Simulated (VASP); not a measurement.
Input of a VASP 6.6.1 run:

The input INCAR:

```
SYSTEM = Nb2CS2
PREC = Accurate ; ENCUT = 520
EDIFF = 1E-6 ; ISMEAR = -1
SIGMA = 0.05 ; LREAL = .FALSE.
LASPH = .TRUE. ; NELM = 80
ALGO = Normal ; ISIF = 2
LWAVE = .FALSE. ; LCHARG = .TRUE.
LDIPOL = .TRUE. ; IDIPOL = 3
DIPOL = 0.5 0.5 0.500 ; GGA = 91
LELF = .TRUE. ; LVHAR = .TRUE.
LVACPOTAV = .TRUE.
```

File KPOINTS:

```
regular mesh
0
G
  7 7 1
  0 0 0
```

Contents of POSCAR:

```
Nb2CS2
1.0
    3.2739968944      0.0000000000      0.0000000000
   -1.6369984472      2.8353644825      0.0000000000
    0.0000000000      0.0000000000     28.7510946000
S Nb C
4 4 2
Direct
    0.0000000000      0.0000000000      0.2608596335
    0.3333333333      0.6666666667      0.4439053461
    0.6666666666      0.3333333333      0.5560946539
    0.0000000000      0.0000000000      0.7391403665
    0.3333333333      0.6666666667      0.3163638173
    0.0000000000      0.0000000000      0.3884011623
    0.0000000000      0.0000000000      0.6115988377
    0.6666666666      0.3333333333      0.6836361827
    0.6666666667      0.3333333333      0.3523824898
    0.3333333333      0.6666666667      0.6476175102
```

Potentials or basis: VASP PAW PBE potentials, release 64 (S, Nb_sv, C).

Command:

```console
$ cat potpaw_PBE.64/S/POTCAR potpaw_PBE.64/Nb_sv/POTCAR potpaw_PBE.64/C/POTCAR > POTCAR
$ mpirun -np 1 vasp_std > vasp.out
```

Question: What does it give for the work function of the upper face?

Answer: 5.91 eV.

Question: Estimate the work function of the lower face.

Answer: 5.91 eV.

Question: Estimate the band gap on the k mesh.

Answer: None (metal or under the smearing width).

Question: What does it give for the largest force?

Answer: 3.608 eV/Å.

Forces on the atoms (eV/Å):
```
S    0.000  0.000 -1.064
S    0.000  0.000  0.987
S    0.000  0.000 -0.987
S    0.000  0.000  1.064
Nb   0.000  0.000 -3.591
Nb   0.000  0.000  3.608
Nb   0.000  0.000 -3.608
Nb   0.000  0.000  3.591
C    0.000  0.000 -0.019
C    0.000  0.000  0.019
```

Caveat: the PAW data sets were made with another functional, which shifts forces and pressure a little.

Run time: the VASP run behind this took 2.4 min (wall time) on one MPI rank of AMD EPYC 9R45 (Zen 5). The host was shared, so the time is rough.
